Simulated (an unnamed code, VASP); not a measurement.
# Cross-check of TePtSe between VASP and the unnamed code, part 2 of 2

Wanted: the spread between two codes on one cell, functional and k mesh. Of the first pair: The structure shown is the start of the unnamed-code relaxation below; VASP solves that cell, so the two are compared at the walk's first step.

VASP 6.6.1 and the unnamed code.

So far: The starting structure; the unnamed code: relaxation, PBE; VASP: single point, PBE, start cell, pair 1.

## 3. VASP: single point, PBE, start cell, pair 1 (continued)

Level of this step: PBE; plane waves and PAW (Pt, Te, Se) (VASP).

Numbers of over 12 decimals in the logs are rounded to 6 here.

OUTCAR, selected parts (step 3):

```text
ion  position               nearest neighbor table
   1  0.333  0.667  0.323-   2 2.55   3 2.55   3 2.55   2 2.55   3 2.55   2 2.55
   2  0.667  0.333  0.280-   1 2.55   1 2.55   1 2.55
   3  0.000  0.000  0.366-   1 2.55   1 2.55   1 2.55

  LATTYP: Found a hexagonal cell.
 ALAT       =     3.8523250000
 C/A-ratio  =     7.4750949102

 Subroutine GETGRP returns: Found  6 space group operations
 (whereof  6 operations were pure point group operations)

The static configuration has the point symmetry C_3v.

 Found     10 irreducible k-points:

   k-points           NKPTS =     10   k-points in BZ     NKDIM =     10   number of bands    NBANDS=     17

   dimension x,y,z NGX =    28 NGY =   28 NGZ =  192
   dimension x,y,z NGXF=    56 NGYF=   56 NGZF=  384

   ENCUT  =  400.0 eV  29.40 Ry    5.42 a.u.   6.28  6.28 46.96*2*pi/ulx,y,z

   NELECT =      22.0000    total number of electrons

 k-points in reciprocal lattice and weights: Automatic mesh
   0.00000000  0.00000000  0.00000000       0.016
   0.12500000 -0.00000000  0.00000000       0.094
   0.25000000 -0.00000000  0.00000000       0.094
   0.37500000 -0.00000000  0.00000000       0.094
   0.50000000 -0.00000000  0.00000000       0.047
   0.12500000  0.12500000  0.00000000       0.094
   0.25000000  0.12500000  0.00000000       0.188
   0.37500000  0.12500000  0.00000000       0.188
   0.25000000  0.25000000  0.00000000       0.094
   0.37500000  0.25000000  0.00000000       0.094

 dipolmoment           0.000000      0.000000      0.047305 electrons x Angstroem

 average (electrostatic) potential at core
       1 -77.5370       2 -97.5811       3 -61.2375

 E-fermi :  -2.4471

 k-point     1 :       0.0000    0.0000    0.0000
  band No.  band energies     occupation
    ...
      7      -6.4741      2.00000
      8      -4.5236      2.00000
      9      -3.5942      2.00000
     10      -3.1740      2.00000
     11      -3.1740      2.00000
     12      -0.0453      0.00000
     13      -0.0453      0.00000
     14       0.9035      0.00000
     15       1.7863      0.00000
     16       1.9021      0.00000
    ...

 k-point     2 :       0.1250   -0.0000    0.0000
  band No.  band energies     occupation
    ...
      7      -6.5742      2.00000
      8      -4.9801      2.00000
      9      -3.4634      2.00000
     10      -3.2872      2.00000
     11      -3.2810      2.00000
     12      -1.1174      0.00000
     13      -0.3121      0.00000
     14       1.3386      0.00000
     15       2.1657      0.00000
     16       2.2282      0.00000
    ...

 k-point     3 :       0.2500   -0.0000    0.0000
  band No.  band energies     occupation
    ...
      7      -6.7049      2.00000
      8      -5.6265      2.00000
      9      -4.0945      2.00000
     10      -3.8303      2.00000
     11      -3.1365      2.00000
     12      -1.9074      0.00004
     13      -0.5034      0.00000
     14       1.6164      0.00000
     15       2.1056      0.00000
     16       2.8188      0.00000
    ...

  Total        4.2881392      4.2881410      3.7554441     -0.0000006      0.0000000      0.0000000
  in kB       18.5636458     18.5636534     16.2575723     -0.0000028      0.0000000      0.0000000
  external PRESSURE =      17.7949572 kB  Pullay stress =       0.0000000 kB

  energy-cutoff  :      400.00
  volume of cell :      370.10
      direct lattice vectors                 reciprocal lattice vectors
     3.852325000  0.000000000  0.000000000     0.259583498  0.149870611  0.000000000
    -1.926163000  3.336212000  0.000000000     0.000000000  0.299741144  0.000000000
     0.000000000  0.000000000 28.796495000     0.000000000  0.000000000  0.034726448

 POSITION                                       TOTAL-FORCE (eV/Angst)
 -----------------------------------------------------------------------------------
     -0.00000      2.22414      9.30025        -0.000000     -0.000000      1.197870
      1.92616      1.11207      8.05113        -0.000000     -0.000000     -2.111247
      0.00000      0.00000     10.54937         0.000000      0.000000      0.913377
 -----------------------------------------------------------------------------------
    total drift:                               -0.000247      0.000024     -0.000437

  FREE ENERGIE OF THE ION-ELECTRON SYSTEM (eV)
  ---------------------------------------------------
  free  energy   TOTEN  =       -13.6006680304 eV

  energy  without entropy=      -13.6006631737  energy(sigma->0) =      -13.60066560

 vacuum level on the upper side and lower side of the slab         2.554         1.889

 total charge
# of ion       s       p       d       tot
------------------------------------------
    1        0.712   0.762   8.091   9.564
    2        1.382   1.961   0.084   3.427
    3        1.480   2.252   0.053   3.785
--------------------------------------------------
tot          3.573   4.975   8.228  16.776

[... 3 further parts left out ...]
```

## 4. Differences

Known differences besides the potentials themselves: the unnamed code cuts the interaction across the vacuum, VASP repeats the sheet with a dipole correction (LDIPOL); the data sets hold 50 valence electrons in the unnamed code (on its default PAW (the set named soft_2) files) and 22 in VASP; the cutoff is 420 eV in the unnamed code and 400 eV in VASP. Total energies have different zeros and are not compared.

Forces (eV/Å; atoms numbered as in POSCAR):

```csv
atom,"unnamed code x, y, z","VASP x, y, z"
Pt1,"0.000, 0.000, 1.219","0.000, 0.000, 1.198"
Te2,"0.000, 0.000, -2.136","0.000, 0.000, -2.111"
Se3,"0.000, 0.000, 0.917","0.000, 0.000, 0.913"
```

The forces differ by 11 meV/Å r.m.s., which is 1.2 % of the r.m.s. force of 0.865 eV/Å (both taken over all components). Where the cell holds vacuum, a pressure given here is an average over it and none of the material.

## 5. The unnamed code: relaxation, PBE

This run makes the geometry at which the two programs are then compared.

The structure compared here is the end of the unnamed-code relaxation.

This is the run of step 2 again, met here at its other cell.

## 6. VASP: single point, PBE, relaxed cell, pair 2

The same cell, functional, mesh and smearing now go to VASP, with its own data sets.

Contents of INCAR:

```
SYSTEM = TePtSe
PREC = Accurate
ENCUT = 400
EDIFF = 1E-06
NELM = 120
ISMEAR = -1
SIGMA = 0.05
LREAL = .FALSE.
ALGO = Normal
GGA = PE
NBANDS = 17
LASPH = .TRUE.
LORBIT = 11
LWAVE = .FALSE.
LCHARG = .FALSE.
ISIF = 2
LDIPOL = .TRUE.
IDIPOL = 3
DIPOL = 0.5 0.5 0.323
LVHAR = .TRUE.
GGA_COMPAT = .FALSE.
EFERMI = MIDGAP
NELMDL = -8
KPAR = 2
```

Contents of POSCAR:

```
TePtSe
1.0
    3.8924600384      0.0000000000      0.0000000000
   -1.9462300192      3.3709692764      0.0000000000
    0.0000000000      0.0000000000     28.7964945828
Pt Te Se
1 1 1
Direct
    0.3333333333      0.6666666667      0.3243405876
    0.6666666667      0.3333333333      0.2754630999
    0.0000000000      0.0000000000      0.3690902839
```

Contents of KPOINTS:

```
Automatic mesh
0
Gamma
8 8 1
0 0 0
```

PAW data sets: Pt, Te and Se (PBE family, release 64).

Started as:

```
$ mpirun -np 2 vasp_std
```

What it wrote:

```text
[... set-up lines as in an earlier step ...]
 entering main loop
       N       E                     dE             d eps       ncg     rms          rms(c)
DAV:   1     0.153378586609E+03    0.15338E+03   -0.58103E+03   340   0.728E+02
DAV:   2     0.423681105833E+01   -0.14914E+03   -0.14076E+03   540   0.143E+02
DAV:   3    -0.142058381501E+02   -0.18443E+02   -0.18310E+02   432   0.638E+01
DAV:   4    -0.145278900073E+02   -0.32205E+00   -0.32143E+00   476   0.101E+01
[...]
DAV:  23    -0.138152586675E+02   -0.29559E-05   -0.64928E-08   364   0.822E-04    0.348E-04
DAV:  24    -0.138152611693E+02   -0.25018E-05   -0.52983E-08   353   0.553E-04    0.151E-04
DAV:  25    -0.138152616315E+02   -0.46222E-06   -0.72824E-09   363   0.366E-04
   1 F= -.13815262E+02 E0= -.13815258E+02  d E =-.816410E-05
```

Parts of OUTCAR (step 6):

```text
  Total       -0.0709745     -0.0709745     -0.0583729      0.0000000      0.0000000     -0.0000000
  in kB       -0.3009499     -0.3009499     -0.2475161      0.0000000      0.0000000     -0.0000000
  external PRESSURE =      -0.2831386 kB  Pullay stress =       0.0000000 kB

 POSITION                                       TOTAL-FORCE (eV/Angst)
 -----------------------------------------------------------------------------------
     -0.00000      2.24731      9.33987        -0.000000      0.000000     -0.022052
      1.94623      1.12366      7.93237         0.000000      0.000000      0.024348
      0.00000      0.00000     10.62851         0.000000     -0.000000     -0.002296
 -----------------------------------------------------------------------------------
    total drift:                                0.000000     -0.000000     -0.000006

  FREE ENERGIE OF THE ION-ELECTRON SYSTEM (eV)
  ---------------------------------------------------
  free  energy   TOTEN  =       -13.8152616315 eV

  energy  without entropy=      -13.8152534674  energy(sigma->0) =      -13.81525755

[... 1 part as in an earlier step ...]

[... 2 further parts left out ...]
[key lines of the parts left out:]
E-fermi :  -2.5979
```

## 7. Side by side

What differs besides the data sets and the points named for the pairs above, as far as they apply: the data sets hold 50 valence electrons in the unnamed code (on its default PAW (the set named soft_2) files) and 22 in VASP. Total energies have different zeros and are not compared.

Both answers:

```
              quantity  unnamed  VASP  difference
gap on the k mesh (eV)   1.054  1.042      +0.012
```

The largest component of a force difference here is 24 meV/Å. A gap on the mesh is an upper bound, since the band edges may lie between its points; neither run holds spin-orbit coupling, which can move the band edges of a compound of Pt. Where the cell holds vacuum, a pressure given here is an average over it and none of the material.

## 8. What came out

| Quantity | Value |
| --- | --- |
| r.m.s. force difference (single point, PBE, start cell, pair 1) | 1.2 % of the r.m.s. force |
| difference in gap on the k mesh (single point, PBE, relaxed cell, pair 2) | 0.012 eV |
| r.m.s. force difference (single point, PBE, relaxed cell, pair 2) | 10 meV/Å |

**Reading.** The r.m.s. force difference is 10 meV/Å (single point, PBE, relaxed cell, pair 2), within the 12 meV/Å picked in this series as the mark of a large difference. The data sets hold unlike numbers of valence electrons (50 in the unnamed code and 22 in VASP), so part of the differences may come from the potentials. How closely two codes agree says nothing of how well the functional describes the real material.

[Lines on the potential files, build, host, timing and source positions are cut from VASP's logs without a mark.]

[Logs are printed without paths, hosts, clocks, repeated set-up lines and the standing remarks that a program may print on its own settings, such as how far it seeks lower states.]

[Hosts, paths, dates, database ids (printed as entryN), source tags and the programs' standing remarks are cut or masked in the printed files.]

[VASP runs that did not converge can be left out without a line of their own.]
